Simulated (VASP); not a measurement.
# Cu5Au2 in VASP: electric field gradients with r2SCAN

Aim: the electric field gradients of Cu5Au2 with r2SCAN.

Everything below comes from runs of VASP 6.6.1. Logs are shortened: lines on timing, memory, paths and dates and some standing lists are left out, and cuts for length are marked.

## 1. The cell of the first run

The cell holds a slab with vacuum, 14 atoms: a = 3.734 Å, b = 3.734 Å, c = 25.181 Å, α = 90.00°, β = 90.00°, γ = 90.00°.

## 2. Electric field gradients, r2SCAN

The input, POSCAR:

```
Cu5Au2
1.0
    3.7342561195      0.0000000000      0.0000000000
    0.0000000000      3.7342561195      0.0000000000
    0.0000000000      0.0000000000     25.1812672139
Cu Au
10 4
Direct
    0.5000000000      0.5000000000      0.7174780482
    0.5000000000      1.0000000000      0.6486126948
    1.0000000000      0.5000000000      0.6486126948
    0.5000000000      0.5000000000      0.5741475020
    0.5000000000      1.0000000000      0.5000000000
    1.0000000000      0.5000000000      0.5000000000
    0.5000000000      0.5000000000      0.4258524980
    0.5000000000      1.0000000000      0.3513873052
    1.0000000000      0.5000000000      0.3513873052
    0.5000000000      0.5000000000      0.2825219518
    1.0000000000      1.0000000000      0.7225893674
    1.0000000000      1.0000000000      0.5741475020
    1.0000000000      1.0000000000      0.4258524980
    1.0000000000      1.0000000000      0.2774106326
```

The input, INCAR.step1:

```
SYSTEM = Cu5Au2
ALGO = Normal
EDIFF = 1E-4
ENCUT = 520
GGA = PE
ISMEAR = -1
KPAR = 4
LASPH = .True.
LCHARG = .False.
LREAL = .False.
LWAVE = .True.
NBANDS = 90
NELM = 100
PREC = Accurate
SIGMA = 0.05
```

The input, INCAR.step2:

```
SYSTEM = Cu5Au2
ALGO = Normal
EDIFF = 1E-8
ENCUT = 520
ISIF = 2
ISMEAR = -1
ISTART = 1
KPAR = 4
LASPH = .True.
LCHARG = .False.
LEFG = .True.
LMIXTAU = .True.
LREAL = .False.
LWAVE = .False.
METAGGA = R2SCAN
NBANDS = 90
NELM = 100
PREC = Accurate
SIGMA = 0.05
```

The input, KPOINTS:

```
k-points
0
Gamma
  12 12 1
  0 0 0
```

Potentials or basis: VASP PAW PBE potentials, release 64 (Cu, Au).

The run is started by

```console
$ cat potpaw_PBE.64/Cu/POTCAR potpaw_PBE.64/Au/POTCAR > POTCAR
$ cp INCAR.step1 INCAR
$ mpirun -np 4 vasp_std > vasp.out
$ cp INCAR.step2 INCAR
$ mpirun -np 4 vasp_std > vasp.out
```

OUTCAR:

```text
SYSTEM = Cu5Au2
   EDIFF = 1E-8
   ENCUT = 520
   ISIF = 2
   ISMEAR = -1
   ISTART = 1
   LASPH = .True.
   LREAL = .False.
   METAGGA = R2SCAN
   NELM = 100
   PREC = Accurate

 ion  position               nearest neighbor table
   1  0.500  0.500  0.717-   2 2.55   3 2.55   2 2.55   3 2.55  11 2.64  11 2.64  11 2.64  11 2.64

   2  0.500  0.000  0.649-   1 2.55   1 2.55  11 2.64  11 2.64   3 2.64   3 2.64   3 2.64   3 2.64
                             4 2.65  12 2.65  12 2.65   4 2.65
   3  0.000  0.500  0.649-   1 2.55   1 2.55  11 2.64  11 2.64   2 2.64   2 2.64   2 2.64   2 2.64
                             4 2.65  12 2.65   4 2.65  12 2.65
   4  0.500  0.500  0.574-  12 2.64  12 2.64  12 2.64  12 2.64   6 2.64   6 2.64   5 2.64   5 2.64
                             3 2.65   2 2.65   3 2.65   2 2.65
   5  0.500  0.000  0.500-   6 2.64   6 2.64   6 2.64   6 2.64  13 2.64   4 2.64   4 2.64   7 2.64
                             7 2.64  12 2.64  13 2.64  12 2.64
   6  0.000  0.500  0.500-   5 2.64   5 2.64   5 2.64   5 2.64  13 2.64   4 2.64  12 2.64  13 2.64
                             4 2.64   7 2.64   7 2.64  12 2.64
   7  0.500  0.500  0.426-  13 2.64  13 2.64  13 2.64  13 2.64   6 2.64   6 2.64   5 2.64   5 2.64
                             9 2.65   9 2.65   8 2.65   8 2.65
   8  0.500  0.000  0.351-  10 2.55  10 2.55  14 2.64  14 2.64   9 2.64   9 2.64   9 2.64   9 2.64
                             7 2.65  13 2.65  13 2.65   7 2.65
   9  0.000  0.500  0.351-  10 2.55  10 2.55  14 2.64  14 2.64   8 2.64   8 2.64   8 2.64   8 2.64
[... 5 lines left out ...]
  12  0.000  0.000  0.574-   4 2.64   4 2.64   4 2.64   4 2.64   6 2.64   6 2.64   5 2.64   5 2.64
                             2 2.65   3 2.65   3 2.65   2 2.65
  13  0.000  0.000  0.426-   7 2.64   7 2.64   7 2.64   7 2.64   6 2.64   5 2.64   5 2.64   6 2.64
                             8 2.65   9 2.65   8 2.65   9 2.65
  14  0.000  0.000  0.277-   8 2.64   9 2.64   9 2.64   8 2.64  10 2.64  10 2.64  10 2.64  10 2.64

  LATTYP: Found a simple tetragonal cell.
 ALAT       =     3.7342561195
 C/A-ratio  =     6.7433155113

  Lattice vectors:

 A1 = (   3.7342561195,   0.0000000000,   0.0000000000)
 A2 = (   0.0000000000,   3.7342561195,   0.0000000000)
 A3 = (   0.0000000000,   0.0000000000,  25.1812672139)

Analysis of symmetry for initial positions (statically):
=====================================================================
 Subroutine PRICEL returns:
 Original cell was already a primitive cell.

 Routine SETGRP: Setting up the symmetry group for a
 simple tetragonal supercell.

 Subroutine GETGRP returns: Found 16 space group operations
 (whereof 16 operations were pure point group operations)
 out of a pool of 16 trial point group operations.

The static configuration has the point symmetry D_4h.

Analysis of symmetry for dynamics (positions and initial velocities):
=====================================================================
 Subroutine PRICEL returns:
 Original cell was already a primitive cell.

 Routine SETGRP: Setting up the symmetry group for a
 simple tetragonal supercell.

 Subroutine GETGRP returns: Found 16 space group operations
 (whereof 16 operations were pure point group operations)
 out of a pool of 16 trial point group operations.

The dynamic configuration has the point symmetry D_4h.

 Subroutine INISYM returns: Found 16 space group operations
 (whereof 16 operations are pure point group operations),
 and found     1 'primitive' translations

----------------------------------------------------------------------------------------

                                     Primitive cell

  volume of cell :     351.1444

  direct lattice vectors                    reciprocal lattice vectors
     3.734256119  0.000000000  0.000000000     0.267790952  0.000000000  0.000000000
     0.000000000  3.734256119  0.000000000     0.000000000  0.267790952  0.000000000
     0.000000000  0.000000000 25.181267214     0.000000000  0.000000000  0.039712060

  length of vectors
     3.734256119  3.734256119 25.181267214     0.267790952  0.267790952  0.039712060

  position of ions in fractional coordinates (direct lattice)
     0.500000000  0.500000000  0.717478048
     0.500000000  0.000000000  0.648612695
     0.000000000  0.500000000  0.648612695
     0.500000000  0.500000000  0.574147502
     0.500000000  0.000000000  0.500000000
     0.000000000  0.500000000  0.500000000
     0.500000000  0.500000000  0.425852498
     0.500000000  0.000000000  0.351387305
     0.000000000  0.500000000  0.351387305
     0.500000000  0.500000000  0.282521952
     0.000000000  0.000000000  0.722589367
     0.000000000  0.000000000  0.574147502
     0.000000000  0.000000000  0.425852498
     0.000000000  0.000000000  0.277410633

  ion indices of the primitive-cell ions
   primitive index   ion index
                 1           1
[... 105 lines left out ...]
     AMIX_MAG =   1.60;   BMIX_MAG =  1.00
  volume/ion in A,a.u.               =      25.08       169.26
  Fermi-wavevector in a.u.,A,eV,Ry     =   1.243807  2.350455 21.048987  1.547057
  Thomas-Fermi vector in A             =   2.378102
   LORBIT       =      0    0 simple, 1 ext, 2 COOP (PROOUT), +10 PAW based schemes
   METAGGA = R2SCAN    functional components
   LHFCALC =     F    Hartree Fock is set to
   AEXX    =    0.0000 exact exchange contribution
   IVDW    =     0    specifies the selected vdW correction
   LEPSILON=     F    determine dielectric tensor
   LRPA    =     F    only Hartree local field effects (RPA)
 non-spin polarized calculation
  energy-cutoff  :      520.00
  volume of cell :      351.14
 maximum number of plane-waves:      9510
 NGX is ok and might be reduce to    28
   NGX = 13   NGY = 13   NGZ = 93

 number of electron     154.0000191 magnetization

 Free energy of the ion-electron system (eV)
  ---------------------------------------------------
  ext. energy  EPLUGINS =         0.00000000
  ---------------------------------------------------
  free energy    TOTEN  =      -309.28169436 eV

  energy without entropy =     -309.24382400  energy(sigma->0) =     -309.26275918

 E-fermi :   2.1687     XC(G=0):  -7.8435

 val. band max:        2.1567573690   @ k =   0.4167   0.0000   0.0000
 cond. band min:       2.1742548019   @ k =   0.2500   0.0000   0.0000
 fundamental gap:      0.0174974329
 Fermi energy:         2.1686765919

 k-point     1 :       0.0000    0.0000    0.0000
  band No.  band energies     occupation
      1      -7.7096      2.00000
      2      -7.0326      2.00000
      3      -5.9352      2.00000
      4      -5.3509      2.00000
      5      -4.5291      2.00000
      6      -4.5003      2.00000
[... 2197 lines left out ...]
     88       6.7254      0.00000
     89       7.1610      0.00000

 [... further k-points ...]

 [bands above 89 left out]

------------------------ aborting loop because EDIFF is reached ----------------------------------------

  FORCE on cell =-STRESS in cart. coord.  units (eV):
  Direction    XX          YY          ZZ          XY          YZ          ZX
  --------------------------------------------------------------------------------------
  -------------------------------------------------------------------------------------
  Total       -1.9934577     -1.9934577      0.6803816      0.0000000      0.0000000      0.0000000
  in kB       -9.0956099     -9.0956099      3.1043976      0.0000000      0.0000000      0.0000000
  external PRESSURE =      -5.0289407 kB  Pullay stress =       0.0000000 kB

 VOLUME and BASIS-vectors are now :
 -----------------------------------------------------------------------------
  energy-cutoff  :      520.00
  volume of cell :      351.14
      direct lattice vectors                 reciprocal lattice vectors
     3.734256119  0.000000000  0.000000000     0.267790952  0.000000000  0.000000000
     0.000000000  3.734256119  0.000000000     0.000000000  0.267790952  0.000000000
     0.000000000  0.000000000 25.181267214     0.000000000  0.000000000  0.039712060

 POSITION                                       TOTAL-FORCE (eV/Angst)
 -----------------------------------------------------------------------------------
      1.86713      1.86713     18.06701        -0.000000      0.000000      0.021277
      1.86713      0.00000     16.33289        -0.000000      0.000000     -0.006439
      0.00000      1.86713     16.33289         0.000000     -0.000000     -0.006439
      1.86713      1.86713     14.45776        -0.000000      0.000000      0.068049
      1.86713      0.00000     12.59063        -0.000000      0.000000      0.000000
      0.00000      1.86713     12.59063        -0.000000      0.000000      0.000000
      1.86713      1.86713     10.72351         0.000000     -0.000000     -0.068049
      1.86713      0.00000      8.84838         0.000000      0.000000      0.006439
      0.00000      1.86713      8.84838        -0.000000     -0.000000      0.006439
      1.86713      1.86713      7.11426        -0.000000      0.000000     -0.021277
      0.00000      0.00000     18.19572        -0.000000      0.000000      0.028837
      0.00000      0.00000     14.45776        -0.000000     -0.000000     -0.024724
      0.00000      0.00000     10.72351         0.000000     -0.000000      0.024724
      0.00000      0.00000      6.98555        -0.000000      0.000000     -0.028837
 -----------------------------------------------------------------------------------
    total drift:                                0.000000      0.000000      0.000000

  FREE ENERGIE OF THE ION-ELECTRON SYSTEM (eV)
  ---------------------------------------------------
  free  energy   TOTEN  =      -309.2816943648 eV

  energy  without entropy=     -309.2438240050  energy(sigma->0) =     -309.26275918

 Electric field gradients (V/A^2)
---------------------------------------------------------------------
 ion       V_xx      V_yy      V_zz      V_xy      V_xz      V_yz
---------------------------------------------------------------------
   1     -14.475   -14.475    28.950    -0.000    -0.000    -0.000
   2      -5.216    15.531   -10.315    -0.000     0.000    -0.000
   3      15.531    -5.216   -10.315    -0.000    -0.000     0.000
   4      -8.699    -8.699    17.398     0.000    -0.000    -0.000
   5      -8.110    18.476   -10.366    -0.000     0.000     0.000
   6      18.476    -8.110   -10.366     0.000    -0.000     0.000
   7      -8.699    -8.699    17.398    -0.000     0.000     0.000
   8      -5.216    15.531   -10.315     0.000    -0.000     0.000
   9      15.531    -5.216   -10.315    -0.000    -0.000    -0.000
  10     -14.475   -14.475    28.950     0.000    -0.000     0.000
  11     -97.564   -97.564   195.128    -0.000    -0.000    -0.000
  12      -1.086    -1.086     2.172     0.000     0.000     0.000
  13      -1.086    -1.086     2.172     0.000    -0.000     0.000
  14     -97.564   -97.564   195.128     0.000    -0.000    -0.000
---------------------------------------------------------------------

 Electric field gradients after diagonalization (V/A^2)
 (convention: |V_zz| > |V_xx| > |V_yy|)
----------------------------------------------------------------------
 ion       V_xx      V_yy      V_zz     asymmetry (V_yy - V_xx)/ V_zz
----------------------------------------------------------------------
   1     -14.475   -14.475    28.950       0.000
   2     -10.315    -5.216    15.531       0.328
   3     -10.315    -5.216    15.531       0.328
   4      -8.699    -8.699    17.398       0.000
   5     -10.366    -8.110    18.476       0.122
   6     -10.366    -8.110    18.476       0.122
   7      -8.699    -8.699    17.398       0.000
   8     -10.315    -5.216    15.531       0.328
   9     -10.315    -5.216    15.531       0.328
  10     -14.475   -14.475    28.950       0.000
  11     -97.564   -97.564   195.128       0.000
  12      -1.086    -1.086     2.172       0.000
  13      -1.086    -1.086     2.172       0.000
  14     -97.564   -97.564   195.128       0.000
----------------------------------------------------------------------

           NMR quadrupolar parameters

 Cq : quadrupolar parameter    Cq=e*Q*V_zz/h
 eta: asymmetry parameters     (V_yy - V_xx)/ V_zz
 Q  : nuclear electric quadrupole moment in mb (millibarn)
----------------------------------------------------------------------
 ion       Cq(MHz)       eta       Q (mb)
----------------------------------------------------------------------
   1       0.070       0.000       1.000
   2       0.038       0.328       1.000
   3       0.038       0.328       1.000
   4       0.042       0.000       1.000
   5       0.045       0.122       1.000
   6       0.045       0.122       1.000
   7       0.042       0.000       1.000
   8       0.038       0.328       1.000
   9       0.038       0.328       1.000
  10       0.070       0.000       1.000
  11       0.472       0.000       1.000
  12       0.005       0.000       1.000
  13       0.005       0.000       1.000
  14       0.472       0.000       1.000
----------------------------------------------------------------------
```

Run time: 23 min. Hardware: 4 MPI ranks of Intel Xeon Platinum 8488C (Sapphire Rapids), shared host; peak memory 0.84 GiB.

Results:

```yaml
Free_energy: -309.2817 eV
Largest_force: 0.068 eV/Å
Band_gap_on_the_k_mesh: zero (bands 77 and 78 overlap by 1.60 eV)
Largest_electric_field_gradient_by_atom: Cu +28.9, +15.5, +17.4, +18.5 (each value once); Au +195.1, +2.2 (each value once) V/Å²
```

Forces in eV/Å, atoms in the order of the input:
```
Cu   0.000  0.000  0.021
Cu   0.000  0.000 -0.006
Cu   0.000  0.000 -0.006
Cu   0.000  0.000  0.068
Cu   0.000  0.000  0.000
Cu   0.000  0.000  0.000
Cu   0.000  0.000 -0.068
Cu   0.000  0.000  0.006
Cu   0.000  0.000  0.006
Cu   0.000  0.000 -0.021
Au   0.000  0.000  0.029
Au   0.000  0.000 -0.025
Au   0.000  0.000  0.025
Au   0.000  0.000 -0.029
```

Levels at points of the mesh, in eV from the Fermi level:
| k point | band 75 | band 76 | band 77 | band 78 | band 79 | band 80 |
| --- | --- | --- | --- | --- | --- | --- |
| (0.00, 0.00, 0.00) | -1.16 | -1.16 | 0.43 | 1.30 | 1.80 | 1.80 |
| (0.50, 0.00, 0.00) | -1.49 | -1.24 | -0.74 | -0.68 | 0.37 | 1.19 |
| (0.50, 0.50, 0.00) | -0.65 | -0.65 | -0.33 | -0.32 | -0.13 | -0.13 |

Electric field gradients, principal values (V/Å²):
| atom | least | middle | greatest (by size) |
| --- | --- | --- | --- |
| 1 Cu | -14.475 | -14.475 | 28.950 |
| 2 Cu | -5.216 | -10.315 | 15.531 |
| 3 Cu | -5.216 | -10.315 | 15.531 |
| 4 Cu | -8.699 | -8.699 | 17.398 |
| 5 Cu | -8.110 | -10.366 | 18.476 |
| 6 Cu | -8.110 | -10.366 | 18.476 |
| 7 Cu | -8.699 | -8.699 | 17.398 |
| 8 Cu | -5.216 | -10.315 | 15.531 |
| 9 Cu | -5.216 | -10.315 | 15.531 |
| 10 Cu | -14.475 | -14.475 | 28.950 |
| 11 Au | -97.564 | -97.564 | 195.128 |
| 12 Au | -1.086 | -1.086 | 2.172 |
| 13 Au | -1.086 | -1.086 | 2.172 |
| 14 Au | -97.564 | -97.564 | 195.128 |

Caveat: without QUAD_EFG the Cq values of the log hold for a quadrupole moment of 1 mb, not for the nuclei; the PAW data sets were made with another functional, which shifts forces and pressure a little; spin-orbit coupling is left out, which moves the levels of the heavy elements.
